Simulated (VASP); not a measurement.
# ScZn (Pm-3m) in VASP: notebook

ScZn is run at these levels: PBEsol; tasks: electric field gradients.

All numbers are computed with VASP 6.6.1; they aren't measurements. Logs are shortened: lines on timing, memory, paths and dates and some standing lists are left out, and cuts for length are marked.

**1. The cell of the first run**

The structure is cubic, space group Pm-3m (No. 221). Conventional cell: a = 3.372 Å, b = 3.372 Å, c = 3.372 Å, α = 90.00°, β = 90.00°, γ = 90.00°. Within 3.8 Å of Sc (site symmetry m-3m) lie 8 Zn at 2.92 Å and 6 Sc at 3.37 Å. Within 3.8 Å of Zn (site symmetry m-3m) lie 8 Sc at 2.92 Å and 6 Zn at 3.37 Å.

**2. Electric field gradients, PBEsol (19.17 Å³/atom)**

INCAR

```
PREC     = Accurate       # precision mode
ENCUT    = 520            # plane-wave cutoff, eV
EDIFF    = 1E-8           # SCF threshold, eV
ISMEAR   = -1             # smearing method
SIGMA    = 0.03           # smearing width, eV
LREAL    = F              # projectors in reciprocal space
LASPH    = T              # aspherical terms in the spheres
NELM     = 80             # most SCF steps
ALGO     = Normal         # electronic algorithm
ISIF     = 2              # what is computed and relaxed
LWAVE    = F              # write WAVECAR
LCHARG   = F              # write CHGCAR
GGA      = PS             # functional
LEFG     = T            
NBANDS   = 18             # bands
```

KPOINTS

```
regular mesh
0
Gamma
  10 10 10
```

POSCAR

```
ScZn
1.0
    3.3721860770      0.0000000000      0.0000000000
    0.0000000000      3.3721860770      0.0000000000
    0.0000000000      0.0000000000      3.3721860770
Sc Zn
1 1
Direct
    0.0000000000      0.0000000000      0.0000000000
    0.5000000000      0.5000000000      0.5000000000
```

Potentials or basis: VASP PAW PBE potentials, release 64 (Sc_sv, Zn).

Run with:

```
$ cat potpaw_PBE.64/Sc_sv/POTCAR potpaw_PBE.64/Zn/POTCAR > POTCAR
$ mpirun -np 1 vasp_std > vasp.out
```

OUTCAR:

```text
PREC = Accurate
   ENCUT = 520
   EDIFF = 1E-8
   ISMEAR = -1
   LREAL = F
   LASPH = T
   NELM = 80
   ISIF = 2
   GGA = PS

 ion  position               nearest neighbor table
   1  0.000  0.000  0.000-   2 2.92   2 2.92   2 2.92   2 2.92   2 2.92   2 2.92   2 2.92   2 2.92

   2  0.500  0.500  0.500-   1 2.92   1 2.92   1 2.92   1 2.92   1 2.92   1 2.92   1 2.92   1 2.92

  LATTYP: Found a simple cubic cell.
 ALAT       =     3.3721860770

  Lattice vectors:

 A1 = (   3.3721860770,   0.0000000000,   0.0000000000)
 A2 = (   0.0000000000,   3.3721860770,   0.0000000000)
 A3 = (   0.0000000000,   0.0000000000,   3.3721860770)

Analysis of symmetry for initial positions (statically):
=====================================================================
 Subroutine PRICEL returns:
 Original cell was already a primitive cell.

 Routine SETGRP: Setting up the symmetry group for a
 simple cubic supercell.

 Subroutine GETGRP returns: Found 48 space group operations
 (whereof 48 operations were pure point group operations)
 out of a pool of 48 trial point group operations.

The static configuration has the point symmetry O_h .

Analysis of symmetry for dynamics (positions and initial velocities):
=====================================================================
 Subroutine PRICEL returns:
 Original cell was already a primitive cell.

 Routine SETGRP: Setting up the symmetry group for a
 simple cubic supercell.

 Subroutine GETGRP returns: Found 48 space group operations
 (whereof 48 operations were pure point group operations)
 out of a pool of 48 trial point group operations.

The dynamic configuration has the point symmetry O_h .

 Subroutine INISYM returns: Found 48 space group operations
 (whereof 48 operations are pure point group operations),
 and found     1 'primitive' translations

----------------------------------------------------------------------------------------

                                     Primitive cell

  volume of cell :      38.3473

  direct lattice vectors                    reciprocal lattice vectors
     3.372186077  0.000000000  0.000000000     0.296543541  0.000000000  0.000000000
     0.000000000  3.372186077  0.000000000     0.000000000  0.296543541  0.000000000
     0.000000000  0.000000000  3.372186077     0.000000000  0.000000000  0.296543541

  length of vectors
     3.372186077  3.372186077  3.372186077     0.296543541  0.296543541  0.296543541

  position of ions in fractional coordinates (direct lattice)
     0.000000000  0.000000000  0.000000000
     0.500000000  0.500000000  0.500000000

  ion indices of the primitive-cell ions
   primitive index   ion index
                 1           1
                 2           2

----------------------------------------------------------------------------------------

 KPOINTS: regular mesh

Automatic generation of k-mesh.
 Grid dimensions read from file:
 generate k-points for:   10   10   10

 Generating k-lattice:

  Cartesian coordinates                     Fractional coordinates (reciprocal lattice)
     0.029654354  0.000000000  0.000000000     0.100000000  0.000000000  0.000000000
     0.000000000  0.029654354  0.000000000     0.000000000  0.100000000  0.000000000
     0.000000000  0.000000000  0.029654354     0.000000000  0.000000000  0.100000000

  Length of vectors
     0.029654354  0.029654354  0.029654354

  Shift w.r.t. Gamma in fractional coordinates (k-lattice)
     0.000000000  0.000000000  0.000000000

 Subroutine IBZKPT returns following result:
 ===========================================

 Found     56 irreducible k-points:

 Following reciprocal coordinates:
            Coordinates               Weight
  0.000000  0.000000  0.000000      1.000000
  0.100000  0.000000  0.000000      6.000000
  0.200000  0.000000  0.000000      6.000000
  0.300000  0.000000  0.000000      6.000000
  0.400000  0.000000  0.000000      6.000000
  0.500000  0.000000  0.000000      3.000000
[... 16 lines left out ...]
  0.200000  0.100000  0.100000     24.000000
  0.300000  0.100000  0.100000     24.000000
 [... further k-points ...]
   k-points           NKPTS =     56   k-points in BZ     NKDIM =     56   number of bands    NBANDS=     18
   number of dos      NEDOS =    301   number of ions     NIONS =      2
   total plane-waves  NPLWV =  21952
   dimension x,y,z NGX =    28 NGY =   28 NGZ =   28
   dimension x,y,z NGXF=    56 NGYF=   56 NGZF=   56
   ions per type =               1   1
   NGX,Y,Z   is equivalent  to a cutoff of  13.80, 13.80, 13.80 a.u.
   NGXF,Y,Z  is equivalent  to a cutoff of  27.61, 27.61, 27.61 a.u.
 SYSTEM =  unknown system
   PREC   = accura    normal or accurate (medium, high low for compatibility)
   ISTART =      0    job   : 0-new  1-cont  2-samecut
   ICHARG =      2    charge: 1-file 2-atom 10-const
   ISPIN  =      1    spin polarized calculation?
   LNONCOLLINEAR =      F non collinear calculations
   LSORBIT =      F    spin-orbit coupling
   LASPH  =      T    aspherical Exc in radial PAW
   ENCUT  =  520.0 eV  38.22 Ry    6.18 a.u.   6.27  6.27  6.27*2*pi/ulx,y,z
   NELM   =     80;   NELMIN=  2; NELMDL= -5     # of ELM steps
   EDIFF  = 0.1E-07   stopping-criterion for ELM
   LREAL  =      F    real-space projection
   EDIFFG = 0.1E-06   stopping-criterion for IOM
   NSW    =      0    number of steps for IOM
   IBRION =     -1    ionic relax: 0-MD 1-quasi-New 2-CG
   NFREE  =      0    steps in history (QN), initial steepest desc. (CG)
   ISIF   =      2    stress and relaxation
   ISYM   =      2    0-nonsym 1-usesym 2-fastsym
   POTIM  = 0.5000    time-step for ionic-motion
   TEBEG  =    0.0;   TEEND  =   0.0 temperature during run
   PSTRESS=    0.0 pullay stress
   NELECT =      23.0000    total number of electrons
   NUPDOWN=      -1.0000    fix difference up-down
   EMIN   =  10.00;   EMAX   =-10.00  energy-range for DOS
   EFERMI =   0.00;   METHOD = LEGACY
   ISMEAR =    -1;   SIGMA  =   0.03  broadening in eV -4-tet -1-fermi 0-gaus
   EFERMI_NEDOS =   21; number of points for ismear=-14 and -15
   IALGO  =     38    algorithm
   IMIX   =      4    mixing-type and parameters
     AMIX     =   0.40;   BMIX     =  1.00
     AMIX_MAG =   1.60;   BMIX_MAG =  1.00
  volume/ion in A,a.u.               =      19.17       129.39
  Fermi-wavevector in a.u.,A,eV,Ry     =   1.380615  2.608984 25.934034  1.906098
  Thomas-Fermi vector in A             =   2.505476
   LORBIT       =      0    0 simple, 1 ext, 2 COOP (PROOUT), +10 PAW based schemes
   GGA     = PS    functional components
   LHFCALC =     F    Hartree Fock is set to
   AEXX    =    0.0000 exact exchange contribution
   IVDW    =     0    specifies the selected vdW correction
   LEPSILON=     F    determine dielectric tensor
   LRPA    =     F    only Hartree local field effects (RPA)
 non-spin polarized calculation
  energy-cutoff  :      520.00
  volume of cell :       38.35
 maximum number of plane-waves:      1064
 NGX is ok and might be reduce to    28
   NGX = 13   NGY = 13   NGZ = 13

 number of electron      22.9999991 magnetization

 Free energy of the ion-electron system (eV)
  ---------------------------------------------------
  ext. energy  EPLUGINS =         0.00000000
  ---------------------------------------------------
  free energy    TOTEN  =        -8.93025460 eV

  energy without entropy =       -8.92449703  energy(sigma->0) =       -8.92737582

 E-fermi :   3.4108     XC(G=0): -10.8385

 val. band max:        3.4076069783   @ k =   0.5000   0.3000   0.1000
 cond. band min:       3.4264235992   @ k =   0.1000   0.0000   0.0000
 fundamental gap:      0.0188166209
 Fermi energy:         3.4107882354

 k-point     1 :       0.0000    0.0000    0.0000
  band No.  band energies     occupation
      1     -46.1251      2.00000
      2     -24.7610      2.00000
      3     -24.7610      2.00000
      4     -24.7610      2.00000
      5      -4.1294      2.00000
      6      -3.6830      2.00000
[... 10 lines left out ...]
     17       8.7136      0.00000
     18       8.7136      0.00000

 k-point     2 :       0.1000    0.0000    0.0000
  band No.  band energies     occupation
      1     -46.1238      2.00000
      2     -24.7772      2.00000
      3     -24.7597      2.00000
      4     -24.7597      2.00000
      5      -3.9847      2.00000
      6      -3.6751      2.00000
[... 10 lines left out ...]
     17       9.1217      0.00000
     18       9.1217      0.00000

 k-point     3 :       0.2000    0.0000    0.0000
  band No.  band energies     occupation
      1     -46.1202      2.00000
      2     -24.8194      2.00000
      3     -24.7561      2.00000
      4     -24.7561      2.00000
      5      -3.6793      2.00000
      6      -3.6545      2.00000
[... 10 lines left out ...]
     17      10.0525      0.00000
     18      10.0525      0.00000

 k-point     4 :       0.3000    0.0000    0.0000
  band No.  band energies     occupation
      1     -46.1159      2.00000
      2     -24.8712      2.00000
      3     -24.7518      2.00000
      4     -24.7518      2.00000
      5      -3.6288      2.00000
      6      -3.5909      2.00000
[... 375 lines left out ...]
      4     -24.7734      2.00000
      5      -3.7130      2.00000
      6      -3.6388      2.00000
[... 10 lines left out ...]
     17       8.7759      0.00000
     18       8.7759      0.00000

 k-point    23 :       0.2000    0.1000    0.1000
  band No.  band energies     occupation
      1     -46.1176      2.00000
      2     -24.8162      2.00000
      3     -24.7713      2.00000
      4     -24.7698      2.00000
      5      -3.6215      2.00000
      6      -3.6012      2.00000
[... 10 lines left out ...]
     17       9.3950      0.00000
     18       9.6190      0.00000

 k-point    24 :       0.3000    0.1000    0.1000
  band No.  band energies     occupation
      1     -46.1133      2.00000
      2     -24.8672      2.00000
      3     -24.7665      2.00000
      4     -24.7653      2.00000
      5      -3.5998      2.00000
      6      -3.5500      2.00000
[... 10 lines left out ...]
     17      10.1808      0.00000
     18      10.5897      0.00000

 [... further k-points ...]

------------------------ aborting loop because EDIFF is reached ----------------------------------------

  FORCE on cell =-STRESS in cart. coord.  units (eV):
  Direction    XX          YY          ZZ          XY          YZ          ZX
  --------------------------------------------------------------------------------------
  -------------------------------------------------------------------------------------
  Total       -1.0676299     -1.0676299     -1.0676299      0.0000000     -0.0000000     -0.0000000
  in kB      -44.6063545    -44.6063545    -44.6063545      0.0000000     -0.0000000     -0.0000000
  external PRESSURE =     -44.6063545 kB  Pullay stress =       0.0000000 kB

 VOLUME and BASIS-vectors are now :
 -----------------------------------------------------------------------------
  energy-cutoff  :      520.00
  volume of cell :       38.35
      direct lattice vectors                 reciprocal lattice vectors
     3.372186077  0.000000000  0.000000000     0.296543541  0.000000000  0.000000000
     0.000000000  3.372186077  0.000000000     0.000000000  0.296543541  0.000000000
     0.000000000  0.000000000  3.372186077     0.000000000  0.000000000  0.296543541

 POSITION                                       TOTAL-FORCE (eV/Angst)
 -----------------------------------------------------------------------------------
      0.00000      0.00000      0.00000         0.000000      0.000000      0.000000
      1.68609      1.68609      1.68609         0.000000      0.000000      0.000000
 -----------------------------------------------------------------------------------
    total drift:                                0.000000      0.000000      0.000000

  FREE ENERGIE OF THE ION-ELECTRON SYSTEM (eV)
  ---------------------------------------------------
  free  energy   TOTEN  =        -8.9302546041 eV

  energy  without entropy=       -8.9244970293  energy(sigma->0) =       -8.92737582

 Electric field gradients (V/A^2)
---------------------------------------------------------------------
 ion       V_xx      V_yy      V_zz      V_xy      V_xz      V_yz
---------------------------------------------------------------------
   1       0.000     0.000    -0.000     0.000     0.000     0.000
   2       0.000    -0.000     0.000     0.000     0.000     0.000
---------------------------------------------------------------------

 Electric field gradients after diagonalization (V/A^2)
 (convention: |V_zz| > |V_xx| > |V_yy|)
----------------------------------------------------------------------
 ion       V_xx      V_yy      V_zz     asymmetry (V_yy - V_xx)/ V_zz
----------------------------------------------------------------------
   1      -0.000     0.000     0.000       0.220
   2       0.000    -0.000     0.000      -0.295
----------------------------------------------------------------------

           NMR quadrupolar parameters

 Cq : quadrupolar parameter    Cq=e*Q*V_zz/h
 eta: asymmetry parameters     (V_yy - V_xx)/ V_zz
 Q  : nuclear electric quadrupole moment in mb (millibarn)
----------------------------------------------------------------------
 ion       Cq(MHz)       eta       Q (mb)
----------------------------------------------------------------------
   1       0.000       0.220       1.000
   2       0.000      -0.295       1.000
----------------------------------------------------------------------
```

Run time: 43 s. Hardware: 1 thread of Intel Xeon Platinum 8259CL at 2.50GHz (Skylake/Cascade Lake), shared host; peak memory 0.18 GiB.

Results:

| Item | Value |
| --- | --- |
| Free energy | -8.9303 eV |
| Pressure | -4.5 GPa |
| Band gap on the k mesh | zero (an odd number of electrons rules out a gap without spin polarisation) |
| Largest electric field gradient by atom | under 0.05 V/Å² on every atom |

Caveat: the cell stands under tension; the PAW data sets were made with another functional, which shifts forces and pressure a little.

(Part 1 of 2 ends here.)
